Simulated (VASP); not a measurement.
# Cu3AsS4 (P1) in VASP: single point with r2SCAN

Aim: the single point of Cu3AsS4 with r2SCAN.

Everything below comes from runs of VASP 6.6.1. Logs are shortened: lines on timing, memory, paths and dates and some standing lists are left out, and cuts for length are marked.

**1. The cell of the first run**

The typed cell holds 8 atoms: a = 5.259 Å, b = 5.259 Å, c = 5.259 Å, α = 90.00°, β = 90.00°, γ = 90.00°.

**2. Single point, r2SCAN**

POSCAR

```
Cu3AsS4
1.0
    5.2592082300      0.0000000000      0.0000000000
    0.0000000000      5.2592082300      0.0000000000
    0.0000000000      0.0000000000      5.2592082300
Cu As S
3 1 4
Direct
    0.0000000000      0.5000000000      0.5000000000
    0.5173783276      0.5186497194      0.0127926602
    0.5000000000      0.0000000000      0.5000000000
    0.0000000000      0.0000000000      0.0000000000
    0.2526776800      0.7473223200      0.7473223200
    0.7473223200      0.7473223200      0.2526776800
    0.7473223200      0.2526776800      0.7473223200
    0.2526776800      0.2526776800      0.2526776800
```

INCAR.step1

```
ALGO     = Normal         # electronic algorithm
EDIFF    = 1E-5           # SCF threshold, eV
ENCUT    = 660            # plane-wave cutoff, eV
GGA      = PE             # functional
GGA_COMPAT= False        
ISMEAR   = 0              # smearing method
KPAR     = 4            
LASPH    = True           # aspherical terms in the spheres
LCHARG   = False          # write CHGCAR
LREAL    = False          # projectors in reciprocal space
LWAVE    = True           # write WAVECAR
NBANDS   = 41             # bands
NELM     = 120            # most SCF steps
PREC     = Accurate       # precision mode
SIGMA    = 0.05           # smearing width, eV
```

INCAR.step2

```
ALGO     = Normal         # electronic algorithm
EDIFF    = 1E-6           # SCF threshold, eV
ENCUT    = 660            # plane-wave cutoff, eV
GGA_COMPAT= False        
ISIF     = 2              # what is computed and relaxed
ISMEAR   = 0              # smearing method
ISTART   = 1            
KPAR     = 4            
LASPH    = True           # aspherical terms in the spheres
LCHARG   = False          # write CHGCAR
LMIXTAU  = True         
LREAL    = False          # projectors in reciprocal space
LWAVE    = False          # write WAVECAR
METAGGA  = R2SCAN         # meta-GGA
NBANDS   = 41             # bands
NELM     = 120            # most SCF steps
PREC     = Accurate       # precision mode
SIGMA    = 0.05           # smearing width, eV
```

KPOINTS

```
k-points
0
Gamma
  6 6 6
```

Potentials or basis: VASP PAW PBE potentials, release 64 (Cu, As, S).

Command:

```bash
$ cat potpaw_PBE.64/Cu/POTCAR potpaw_PBE.64/As/POTCAR potpaw_PBE.64/S/POTCAR > POTCAR
$ cp INCAR.step1 INCAR
$ mpirun -np 4 vasp_std > vasp.out
$ cp INCAR.step2 INCAR
$ mpirun -np 4 vasp_std > vasp.out
```

OUTCAR:

```text
EDIFF = 1E-6
   ENCUT = 660
   ISIF = 2
   ISMEAR = 0
   ISTART = 1
   LASPH = True
   LREAL = False
   METAGGA = R2SCAN
   NELM = 120
   PREC = Accurate

 ion  position               nearest neighbor table
   1  0.000  0.500  0.500-   5 2.27   6 2.27   7 2.27   8 2.27
   2  0.517  0.519  0.013-   6 2.12   5 2.31   7 2.32   8 2.34
   3  0.500  0.000  0.500-   5 2.27   6 2.27   7 2.27   8 2.27
   4  0.000  0.000  0.000-   5 2.30   6 2.30   7 2.30   8 2.30
   5  0.253  0.747  0.747-   1 2.27   3 2.27   4 2.30   2 2.31
   6  0.747  0.747  0.253-   2 2.12   1 2.27   3 2.27   4 2.30
   7  0.747  0.253  0.747-   1 2.27   3 2.27   4 2.30   2 2.32
   8  0.253  0.253  0.253-   1 2.27   3 2.27   4 2.30   2 2.34

  LATTYP: Found a simple cubic cell.
 ALAT       =     5.2592082300

  Lattice vectors:

 A1 = (   5.2592082300,   0.0000000000,   0.0000000000)
 A2 = (   0.0000000000,   5.2592082300,   0.0000000000)
 A3 = (   0.0000000000,   0.0000000000,   5.2592082300)

Analysis of symmetry for initial positions (statically):
=====================================================================
 Subroutine PRICEL returns:
 Original cell was already a primitive cell.

 Routine SETGRP: Setting up the symmetry group for a
 simple cubic supercell.

 Subroutine GETGRP returns: Found  1 space group operations
 (whereof  1 operations were pure point group operations)
 out of a pool of 48 trial point group operations.

The static configuration has the point symmetry C_1 .

Analysis of symmetry for dynamics (positions and initial velocities):
=====================================================================
 Subroutine PRICEL returns:
 Original cell was already a primitive cell.

 Routine SETGRP: Setting up the symmetry group for a
 simple cubic supercell.

 Subroutine GETGRP returns: Found  1 space group operations
 (whereof  1 operations were pure point group operations)
 out of a pool of 48 trial point group operations.

The dynamic configuration has the point symmetry C_1 .

 Subroutine INISYM returns: Found  1 space group operations
 (whereof  1 operations are pure point group operations),
 and found     1 'primitive' translations

----------------------------------------------------------------------------------------

                                     Primitive cell

  volume of cell :     145.4659

  direct lattice vectors                    reciprocal lattice vectors
     5.259208230  0.000000000  0.000000000     0.190142690  0.000000000  0.000000000
     0.000000000  5.259208230  0.000000000     0.000000000  0.190142690  0.000000000
     0.000000000  0.000000000  5.259208230     0.000000000  0.000000000  0.190142690

  length of vectors
     5.259208230  5.259208230  5.259208230     0.190142690  0.190142690  0.190142690

  position of ions in fractional coordinates (direct lattice)
     0.000000000  0.500000000  0.500000000
     0.517378328  0.518649719  0.012792660
     0.500000000  0.000000000  0.500000000
     0.000000000  0.000000000  0.000000000
     0.252677680  0.747322320  0.747322320
     0.747322320  0.747322320  0.252677680
     0.747322320  0.252677680  0.747322320
     0.252677680  0.252677680  0.252677680

  ion indices of the primitive-cell ions
   primitive index   ion index
                 1           1
                 2           2
                 3           3
                 4           4
                 5           5
                 6           6
                 7           7
                 8           8

----------------------------------------------------------------------------------------

 KPOINTS: k-points

Automatic generation of k-mesh.
 Grid dimensions read from file:
 generate k-points for:    6    6    6

 Generating k-lattice:

  Cartesian coordinates                     Fractional coordinates (reciprocal lattice)
     0.031690448  0.000000000  0.000000000     0.166666667  0.000000000  0.000000000
     0.000000000  0.031690448  0.000000000     0.000000000  0.166666667  0.000000000
     0.000000000  0.000000000  0.031690448     0.000000000  0.000000000  0.166666667

  Length of vectors
     0.031690448  0.031690448  0.031690448

  Shift w.r.t. Gamma in fractional coordinates (k-lattice)
     0.000000000  0.000000000  0.000000000

 Subroutine IBZKPT returns following result:
 ===========================================

 Found    112 irreducible k-points:

 Following reciprocal coordinates:
            Coordinates               Weight
  0.000000  0.000000  0.000000      1.000000
  0.166667  0.000000  0.000000      2.000000
  0.000000  0.166667  0.000000      2.000000
  0.000000  0.000000  0.166667      2.000000
  0.333333  0.000000  0.000000      2.000000
  0.000000  0.333333  0.000000      2.000000
[... 16 lines left out ...]
  0.000000 -0.333333  0.166667      2.000000
 -0.166667  0.000000  0.333333      2.000000
 [... further k-points ...]
   k-points           NKPTS =    112   k-points in BZ     NKDIM =    112   number of bands    NBANDS=     41
   number of dos      NEDOS =    301   number of ions     NIONS =      8
   total plane-waves  NPLWV = 110592
   dimension x,y,z NGX =    48 NGY =   48 NGZ =   48
   dimension x,y,z NGXF=    96 NGYF=   96 NGZF=   96
   ions per type =               3   1   4
   NGX,Y,Z   is equivalent  to a cutoff of  15.17, 15.17, 15.17 a.u.
   NGXF,Y,Z  is equivalent  to a cutoff of  30.35, 30.35, 30.35 a.u.
 SYSTEM =  unknown system
   PREC   = accura    normal or accurate (medium, high low for compatibility)
   ISTART =      1    job   : 0-new  1-cont  2-samecut
   ICHARG =      0    charge: 1-file 2-atom 10-const
   ISPIN  =      1    spin polarized calculation?
   LNONCOLLINEAR =      F non collinear calculations
   LSORBIT =      F    spin-orbit coupling
   LASPH  =      T    aspherical Exc in radial PAW
   ENCUT  =  660.0 eV  48.51 Ry    6.96 a.u.  11.02 11.02 11.02*2*pi/ulx,y,z
   NELM   =    120;   NELMIN=  2; NELMDL=  0     # of ELM steps
   EDIFF  = 0.1E-05   stopping-criterion for ELM
   LREAL  =      F    real-space projection
   EDIFFG = 0.1E-04   stopping-criterion for IOM
   NSW    =      0    number of steps for IOM
   IBRION =     -1    ionic relax: 0-MD 1-quasi-New 2-CG
   NFREE  =      0    steps in history (QN), initial steepest desc. (CG)
   ISIF   =      2    stress and relaxation
   ISYM   =      2    0-nonsym 1-usesym 2-fastsym
   POTIM  = 0.5000    time-step for ionic-motion
   TEBEG  =    0.0;   TEEND  =   0.0 temperature during run
   PSTRESS=    0.0 pullay stress
   NELECT =      62.0000    total number of electrons
   NUPDOWN=      -1.0000    fix difference up-down
   EMIN   =  10.00;   EMAX   =-10.00  energy-range for DOS
   EFERMI =   0.00;   METHOD = LEGACY
   ISMEAR =     0;   SIGMA  =   0.05  broadening in eV -4-tet -1-fermi 0-gaus
   EFERMI_NEDOS =   21; number of points for ismear=-14 and -15
   IALGO  =     38    algorithm
   IMIX   =      4    mixing-type and parameters
     AMIX     =   0.40;   BMIX     =  1.00
     AMIX_MAG =   1.60;   BMIX_MAG =  1.00
  volume/ion in A,a.u.               =      18.18       122.71
  Fermi-wavevector in a.u.,A,eV,Ry     =   1.232022  2.328183 20.651977  1.517877
  Thomas-Fermi vector in A             =   2.366808
   LORBIT       =      0    0 simple, 1 ext, 2 COOP (PROOUT), +10 PAW based schemes
   METAGGA = R2SCAN    functional components
   LHFCALC =     F    Hartree Fock is set to
   AEXX    =    0.0000 exact exchange contribution
   IVDW    =     0    specifies the selected vdW correction
   LEPSILON=     F    determine dielectric tensor
   LRPA    =     F    only Hartree local field effects (RPA)
 non-spin polarized calculation
 Gauss-broadening in eV      SIGMA  =   0.05
  energy-cutoff  :      660.00
  volume of cell :      145.47
 maximum number of plane-waves:      5644
 NGX is ok and might be reduce to    48
   NGX = 23   NGY = 23   NGZ = 23

 number of electron      62.0000027 magnetization

 Free energy of the ion-electron system (eV)
  ---------------------------------------------------
  ext. energy  EPLUGINS =         0.00000000
  ---------------------------------------------------
  free energy    TOTEN  =       -81.36752176 eV

  energy without entropy =      -81.36296161  energy(sigma->0) =      -81.36524169

 E-fermi :   5.0081     XC(G=0): -10.6524

 val. band max:        5.0029394910   @ k =  -0.3333   0.5000   0.3333
 cond. band min:       5.0129157705   @ k =  -0.3333  -0.3333   0.3333
 fundamental gap:      0.0099762796
 Fermi energy:         5.0080723483

 k-point     1 :       0.0000    0.0000    0.0000
  band No.  band energies     occupation
      1     -11.3532      2.00000
      2      -9.0454      2.00000
      3      -8.8830      2.00000
      4      -8.8612      2.00000
      5      -6.2533      2.00000
      6      -1.1338      2.00000
[... 33 lines left out ...]
     40      10.1273      0.00000
     41      10.1977      0.00000

 k-point     2 :       0.1667    0.0000    0.0000
  band No.  band energies     occupation
      1     -11.2877      2.00000
      2      -9.1471      2.00000
      3      -8.9467      2.00000
      4      -8.8641      2.00000
      5      -6.1028      2.00000
      6      -1.0608      2.00000
[... 33 lines left out ...]
     40      10.4198      0.00000
     41      10.4533      0.00000

 k-point     3 :       0.0000    0.1667    0.0000
  band No.  band energies     occupation
      1     -11.2878      2.00000
      2      -9.1454      2.00000
      3      -8.9520      2.00000
      4      -8.8604      2.00000
      5      -6.1029      2.00000
      6      -1.0611      2.00000
[... 33 lines left out ...]
     40      10.4180      0.00000
     41      10.4536      0.00000

 k-point     4 :       0.0000    0.0000    0.1667
  band No.  band energies     occupation
      1     -11.2878      2.00000
      2      -9.1483      2.00000
      3      -8.9308      2.00000
      4      -8.8788      2.00000
      5      -6.1029      2.00000
      6      -1.0667      2.00000
[... 825 lines left out ...]
     40      11.0930      0.00000
     41      11.4119      0.00000

 k-point    23 :       0.0000   -0.3333    0.1667
  band No.  band energies     occupation
      1     -11.0770      2.00000
      2      -9.4591      2.00000
      3      -9.0200      2.00000
      4      -8.9152      2.00000
      5      -5.7547      2.00000
      6      -1.3979      2.00000
[... 33 lines left out ...]
     40      11.0752      0.00000
     41      11.4140      0.00000

 k-point    24 :      -0.1667    0.0000    0.3333
  band No.  band energies     occupation
      1     -11.0772      2.00000
      2      -9.4598      2.00000
      3      -9.0056      2.00000
      4      -8.9289      2.00000
      5      -5.7550      2.00000
      6      -1.3920      2.00000
[... 33 lines left out ...]
     40      11.0927      0.00000
     41      11.4199      0.00000

 [... further k-points ...]

------------------------ aborting loop because EDIFF is reached ----------------------------------------

  FORCE on cell =-STRESS in cart. coord.  units (eV):
  Direction    XX          YY          ZZ          XY          YZ          ZX
  --------------------------------------------------------------------------------------
  -------------------------------------------------------------------------------------
  Total        0.2229654      0.2062240      0.2438256      0.6275191      0.5910925      0.6106176
  in kB        2.4557655      2.2713746      2.6855222      6.9115655      6.5103591      6.7254110
  external PRESSURE =       2.4708874 kB  Pullay stress =       0.0000000 kB

 VOLUME and BASIS-vectors are now :
 -----------------------------------------------------------------------------
  energy-cutoff  :      660.00
  volume of cell :      145.47
      direct lattice vectors                 reciprocal lattice vectors
     5.259208230  0.000000000  0.000000000     0.190142690  0.000000000  0.000000000
     0.000000000  5.259208230  0.000000000     0.000000000  0.190142690  0.000000000
     0.000000000  0.000000000  5.259208230     0.000000000  0.000000000  0.190142690

 POSITION                                       TOTAL-FORCE (eV/Angst)
 -----------------------------------------------------------------------------------
      0.00000      2.62960      2.62960         0.026431     -0.025577      0.018852
      2.72100      2.72769      0.06728        -0.608531     -0.628767     -0.562118
      2.62960      0.00000      2.62960        -0.023699      0.028493      0.018847
      0.00000      0.00000      0.00000         0.116995      0.126604     -0.093818
      1.32888      3.93032      3.93032         0.005467     -0.024761      0.104878
      3.93032      3.93032      1.32888         0.432833      0.428592      0.568282
      3.93032      1.32888      3.93032        -0.031295      0.013947      0.121043
      1.32888      1.32888      1.32888         0.081799      0.081468     -0.175968
 -----------------------------------------------------------------------------------
    total drift:                                0.004866      0.004911     -0.001358

  FREE ENERGIE OF THE ION-ELECTRON SYSTEM (eV)
  ---------------------------------------------------
  free  energy   TOTEN  =       -81.3675217633 eV

  energy  without entropy=      -81.3629616122  energy(sigma->0) =      -81.36524169
```

Run time: 7.8 min. Hardware: 4 MPI ranks of Intel Xeon Platinum 8481C at 2.70GHz (Sapphire Rapids), shared host; peak memory 0.93 GiB.

Results:

```yaml
Free_energy: -81.3675 eV
Pressure: 0.2 GPa
Largest_force: 1.040 eV/Å
Band_gap_on_the_k_mesh: zero (band 31 reaches 5.20 eV, above the bottom of band 32 at 4.77 eV)
```

Forces in eV/Å, atoms in the order of the input:
```
Cu   0.026 -0.026  0.019
Cu  -0.609 -0.629 -0.562
Cu  -0.024  0.028  0.019
As   0.117  0.127 -0.094
S    0.005 -0.025  0.105
S    0.433  0.429  0.568
S   -0.031  0.014  0.121
S    0.082  0.081 -0.176
```

Caveat: the PAW data sets were made with another functional, which shifts forces and pressure a little.
